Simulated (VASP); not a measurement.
# BePd (P4mm) in VASP: single point with r2SCAN

Aim: the single point of BePd with r2SCAN.

Program: VASP 6.6.1. These are calculated values, not measurements. Logs are shortened: lines on timing, memory, paths and dates and some standing lists are left out, and cuts for length are marked.

### Step 1. The cell of the first run

Symmetry: P4mm, No. 99, tetragonal system. Conventional cell: a = 2.813 Å, b = 2.813 Å, c = 2.813 Å, α = 90.00°, β = 90.00°, γ = 90.00°. Be (site symmetry 4mm) has 8 Pd at 2.42 to 2.45 Å and 6 Be at 2.81 Å within 3.2 Å. Pd (site symmetry 4mm) has 8 Be at 2.42 to 2.45 Å and 6 Pd at 2.81 Å within 3.2 Å.

### Step 2. Single point, r2SCAN (all Pd atoms moved +0.025 Å, as atom 2 along Cartesian [1 0 0])

File POSCAR:

```
BePd
1.0
    2.8130000000      0.0000000000      0.0000000000
    0.0000000000      2.8130000000      0.0000000000
    0.0000000000      0.0000000000      2.8130000000
Be Pd
1 1
Direct
    0.0000000000      0.0000000000      0.0000000000
    0.5088873089      0.5000000000      0.5000000000
```

File INCAR.step1:

```
PREC = Accurate
ENCUT = 520
ISMEAR = 0
SIGMA = 0.15
LREAL = False
LASPH = True
NELM = 80
NBANDS = 13
GGA = PE
ALGO = Normal
EDIFF = 1E-4
LWAVE = True
LCHARG = False
```

File INCAR.step2:

```
PREC = Accurate
ENCUT = 520
EDIFF = 1E-6
ISMEAR = 0
SIGMA = 0.15
LREAL = False
LASPH = True
NELM = 80
ALGO = Normal
ISIF = 2
LWAVE = False
LCHARG = True
METAGGA = R2SCAN
LMIXTAU = True
LELF = True
LVHAR = True
NBANDS = 13
ISTART = 1
```

File KPOINTS:

```
Automatic mesh
0
Gamma
  16 16 16
```

Potentials or basis: VASP PAW PBE potentials, release 64 (Be, Pd).

The run is started by

```
$ cat potpaw_PBE.64/Be/POTCAR potpaw_PBE.64/Pd/POTCAR > POTCAR
$ cp INCAR.step1 INCAR
$ mpirun -np 1 vasp_std > vasp.out
$ cp INCAR.step2 INCAR
$ mpirun -np 1 vasp_std > vasp.out
```

OUTCAR:

```text
PREC = Accurate
   ENCUT = 520
   EDIFF = 1E-6
   ISMEAR = 0
   LREAL = False
   LASPH = True
   NELM = 80
   ISIF = 2
   METAGGA = R2SCAN
   ISTART = 1

 ion  position               nearest neighbor table
   1  0.000  0.000  0.000-   2 2.42   2 2.42   2 2.42   2 2.42   2 2.45   2 2.45   2 2.45   2 2.45

   2  0.509  0.500  0.500-   1 2.42   1 2.42   1 2.42   1 2.42   1 2.45   1 2.45   1 2.45   1 2.45

  LATTYP: Found a simple cubic cell.
 ALAT       =     2.8130000000

  Lattice vectors:

 A1 = (   2.8130000000,   0.0000000000,   0.0000000000)
 A2 = (   0.0000000000,   2.8130000000,   0.0000000000)
 A3 = (   0.0000000000,   0.0000000000,   2.8130000000)

Analysis of symmetry for initial positions (statically):
=====================================================================
 Subroutine PRICEL returns:
 Original cell was already a primitive cell.

 Routine SETGRP: Setting up the symmetry group for a
 simple cubic supercell.

 Subroutine GETGRP returns: Found  8 space group operations
 (whereof  8 operations were pure point group operations)
 out of a pool of 48 trial point group operations.

The static configuration has the point symmetry C_4v.

Analysis of symmetry for dynamics (positions and initial velocities):
=====================================================================
 Subroutine PRICEL returns:
 Original cell was already a primitive cell.

 Routine SETGRP: Setting up the symmetry group for a
 simple cubic supercell.

 Subroutine GETGRP returns: Found  8 space group operations
 (whereof  8 operations were pure point group operations)
 out of a pool of 48 trial point group operations.

The dynamic configuration has the point symmetry C_4v.

 Subroutine INISYM returns: Found  8 space group operations
 (whereof  8 operations are pure point group operations),
 and found     1 'primitive' translations

----------------------------------------------------------------------------------------

                                     Primitive cell

  volume of cell :      22.2592

  direct lattice vectors                    reciprocal lattice vectors
     2.813000000  0.000000000  0.000000000     0.355492357  0.000000000  0.000000000
     0.000000000  2.813000000  0.000000000     0.000000000  0.355492357  0.000000000
     0.000000000  0.000000000  2.813000000     0.000000000  0.000000000  0.355492357

  length of vectors
     2.813000000  2.813000000  2.813000000     0.355492357  0.355492357  0.355492357

  position of ions in fractional coordinates (direct lattice)
     0.000000000  0.000000000  0.000000000
     0.508887309  0.500000000  0.500000000

  ion indices of the primitive-cell ions
   primitive index   ion index
                 1           1
                 2           2

----------------------------------------------------------------------------------------

 KPOINTS: Automatic mesh

Automatic generation of k-mesh.
 Grid dimensions read from file:
 generate k-points for:   16   16   16

 Generating k-lattice:

  Cartesian coordinates                     Fractional coordinates (reciprocal lattice)
     0.022218272  0.000000000  0.000000000     0.062500000  0.000000000  0.000000000
     0.000000000  0.022218272  0.000000000     0.000000000  0.062500000  0.000000000
     0.000000000  0.000000000  0.022218272     0.000000000  0.000000000  0.062500000

  Length of vectors
     0.022218272  0.022218272  0.022218272

  Shift w.r.t. Gamma in fractional coordinates (k-lattice)
     0.000000000  0.000000000  0.000000000

 Subroutine IBZKPT returns following result:
 ===========================================

 Found    405 irreducible k-points:

 Following reciprocal coordinates:
            Coordinates               Weight
  0.000000  0.000000  0.000000      1.000000
  0.062500  0.000000  0.000000      2.000000
  0.000000  0.062500  0.000000      4.000000
  0.125000  0.000000  0.000000      2.000000
  0.000000  0.125000  0.000000      4.000000
  0.187500  0.000000  0.000000      2.000000
[... 16 lines left out ...]
  0.187500  0.062500  0.000000      8.000000
  0.000000  0.187500  0.062500      8.000000
 [... further k-points ...]
   k-points           NKPTS =    405   k-points in BZ     NKDIM =    405   number of bands    NBANDS=     13
   number of dos      NEDOS =    301   number of ions     NIONS =      2
   total plane-waves  NPLWV =  13824
   dimension x,y,z NGX =    24 NGY =   24 NGZ =   24
   dimension x,y,z NGXF=    48 NGYF=   48 NGZF=   48
   ions per type =               1   1
   NGX,Y,Z   is equivalent  to a cutoff of  14.18, 14.18, 14.18 a.u.
   NGXF,Y,Z  is equivalent  to a cutoff of  28.37, 28.37, 28.37 a.u.
 SYSTEM =  unknown system
   PREC   = accura    normal or accurate (medium, high low for compatibility)
   ISTART =      1    job   : 0-new  1-cont  2-samecut
   ICHARG =      0    charge: 1-file 2-atom 10-const
   ISPIN  =      1    spin polarized calculation?
   LNONCOLLINEAR =      F non collinear calculations
   LSORBIT =      F    spin-orbit coupling
   LASPH  =      T    aspherical Exc in radial PAW
   ENCUT  =  520.0 eV  38.22 Ry    6.18 a.u.   5.23  5.23  5.23*2*pi/ulx,y,z
   NELM   =     80;   NELMIN=  2; NELMDL=  0     # of ELM steps
   EDIFF  = 0.1E-05   stopping-criterion for ELM
   LREAL  =      F    real-space projection
   EDIFFG = 0.1E-04   stopping-criterion for IOM
   NSW    =      0    number of steps for IOM
   IBRION =     -1    ionic relax: 0-MD 1-quasi-New 2-CG
   NFREE  =      0    steps in history (QN), initial steepest desc. (CG)
   ISIF   =      2    stress and relaxation
   ISYM   =      2    0-nonsym 1-usesym 2-fastsym
   POTIM  = 0.5000    time-step for ionic-motion
   TEBEG  =    0.0;   TEEND  =   0.0 temperature during run
   PSTRESS=    0.0 pullay stress
   NELECT =      12.0000    total number of electrons
   NUPDOWN=      -1.0000    fix difference up-down
   EMIN   =  10.00;   EMAX   =-10.00  energy-range for DOS
   EFERMI =   0.00;   METHOD = LEGACY
   ISMEAR =     0;   SIGMA  =   0.15  broadening in eV -4-tet -1-fermi 0-gaus
   EFERMI_NEDOS =   21; number of points for ismear=-14 and -15
   IALGO  =     38    algorithm
   IMIX   =      4    mixing-type and parameters
     AMIX     =   0.40;   BMIX     =  1.00
     AMIX_MAG =   1.60;   BMIX_MAG =  1.00
  volume/ion in A,a.u.               =      11.13        75.11
  Fermi-wavevector in a.u.,A,eV,Ry     =   1.332393  2.517857 24.154012  1.775270
  Thomas-Fermi vector in A             =   2.461331
   LORBIT       =      0    0 simple, 1 ext, 2 COOP (PROOUT), +10 PAW based schemes
   METAGGA = R2SCAN    functional components
   LHFCALC =     F    Hartree Fock is set to
   AEXX    =    0.0000 exact exchange contribution
   IVDW    =     0    specifies the selected vdW correction
   LEPSILON=     F    determine dielectric tensor
   LRPA    =     F    only Hartree local field effects (RPA)
 non-spin polarized calculation
 Gauss-broadening in eV      SIGMA  =   0.15
  energy-cutoff  :      520.00
  volume of cell :       22.26
 maximum number of plane-waves:       624
 NGX is ok and might be reduce to    24
   NGX = 11   NGY = 11   NGZ = 11

 number of electron      12.0000001 magnetization

 Free energy of the ion-electron system (eV)
  ---------------------------------------------------
  ext. energy  EPLUGINS =         0.00000000
  ---------------------------------------------------
  free energy    TOTEN  =       -28.46211532 eV

  energy without entropy =      -28.45305934  energy(sigma->0) =      -28.45758733

 E-fermi :   9.8421     XC(G=0): -13.4557

 val. band max:        9.8407115757   @ k =   0.4375   0.3125   0.3125
 cond. band min:       9.8439773639   @ k =   0.3750   0.1875   0.5000
 fundamental gap:      0.0032657882
 Fermi energy:         9.8420572587

 k-point     1 :       0.0000    0.0000    0.0000
  band No.  band energies     occupation
      1      -0.4214      2.00000
      2       3.9949      2.00000
      3       3.9951      2.00000
      4       7.3535      2.00000
      5       7.3537      2.00000
      6       7.3537      2.00000
      7      15.7161      0.00000
      8      15.7161      0.00000
      9      15.7211      0.00000
     10      24.5915      0.00000
     11      24.5991      0.00000
     12      27.8190      0.00000
     13      30.7978      0.00000

 k-point     2 :       0.0625    0.0000    0.0000
  band No.  band energies     occupation
      1      -0.3413      2.00000
      2       4.0138      2.00000
      3       4.0351      2.00000
      4       7.2761      2.00000
      5       7.2761      2.00000
      6       7.3591      2.00000
      7      15.3834      0.00000
      8      15.8672      0.00000
      9      15.8672      0.00000
     10      24.4726      0.00000
     11      24.9225      0.00000
     12      27.8766      0.00000
     13      30.7988      0.00000

 k-point     3 :       0.0000    0.0625    0.0000
  band No.  band energies     occupation
      1      -0.3413      2.00000
      2       4.0136      2.00000
      3       4.0352      2.00000
      4       7.2756      2.00000
      5       7.2761      2.00000
      6       7.3595      2.00000
      7      15.3778      0.00000
      8      15.8673      0.00000
      9      15.8733      0.00000
     10      24.4669      0.00000
     11      24.9265      0.00000
     12      27.8776      0.00000
     13      30.7989      0.00000
[... 305 lines left out ...]
 k-point    23 :       0.1875    0.0625    0.0000
  band No.  band energies     occupation
      1       0.3452      2.00000
      2       4.1834      2.00000
      3       4.3492      2.00000
      4       6.6939      2.00000
      5       6.7806      2.00000
      6       7.3370      2.00000
      7      13.5353      0.00000
      8      16.6221      0.00000
      9      17.0758      0.00000
     10      23.8754      0.00000
     11      26.2591      0.00000
     12      28.6021      0.00000
     13      30.7648      0.00000

 k-point    24 :       0.0000    0.1875    0.0625
  band No.  band energies     occupation
      1       0.3454      2.00000
      2       4.1834      2.00000
      3       4.3493      2.00000
      4       6.6931      2.00000
      5       6.7811      2.00000
      6       7.3374      2.00000
      7      13.5325      0.00000
      8      16.6215      0.00000
      9      17.0813      0.00000
     10      23.8699      0.00000
     11      26.2545      0.00000
     12      28.6100      0.00000
     13      30.7654      0.00000

 [... further k-points ...]
[... 5 lines left out ...]
  --------------------------------------------------------------------------------------
  -------------------------------------------------------------------------------------
  Total        0.0573033      0.0627595      0.0627595      0.0000000      0.0000000      0.0000000
  in kB        4.1245896      4.5173180      4.5173180      0.0000000      0.0000000      0.0000000
  external PRESSURE =       4.3864086 kB  Pullay stress =       0.0000000 kB

 VOLUME and BASIS-vectors are now :
 -----------------------------------------------------------------------------
  energy-cutoff  :      520.00
  volume of cell :       22.26
      direct lattice vectors                 reciprocal lattice vectors
     2.813000000  0.000000000  0.000000000     0.355492357  0.000000000  0.000000000
     0.000000000  2.813000000  0.000000000     0.000000000  0.355492357  0.000000000
     0.000000000  0.000000000  2.813000000     0.000000000  0.000000000  0.355492357

 POSITION                                       TOTAL-FORCE (eV/Angst)
 -----------------------------------------------------------------------------------
      0.00000      0.00000      0.00000         0.109557      0.000000     -0.000000
      1.43150      1.40650      1.40650        -0.109557     -0.000000      0.000000
 -----------------------------------------------------------------------------------
    total drift:                               -0.000013      0.000000      0.000001

  FREE ENERGIE OF THE ION-ELECTRON SYSTEM (eV)
  ---------------------------------------------------
  free  energy   TOTEN  =       -28.4621153208 eV

  energy  without entropy=      -28.4530593386  energy(sigma->0) =      -28.45758733
```

Run time: 3 min. Hardware: 1 thread of AMD EPYC 9R45 (Zen 5), shared host; peak memory 0.21 GiB.

What came out:

- Free energy: -28.4621 eV
- Pressure: 0.4 GPa
- Largest force: 0.110 eV/Å
- Band gap on the k mesh: zero (bands 6 and 7 overlap by 6.50 eV)

Forces on the atoms (eV/Å):
```
Be   0.110  0.000  0.000
Pd  -0.110  0.000  0.000
```

Caveat: the cell differs from its parent crystal (all Pd atoms moved +0.025 Å, as atom 2 along Cartesian [1 0 0]); the PAW data sets were made with another functional, which shifts forces and pressure a little.
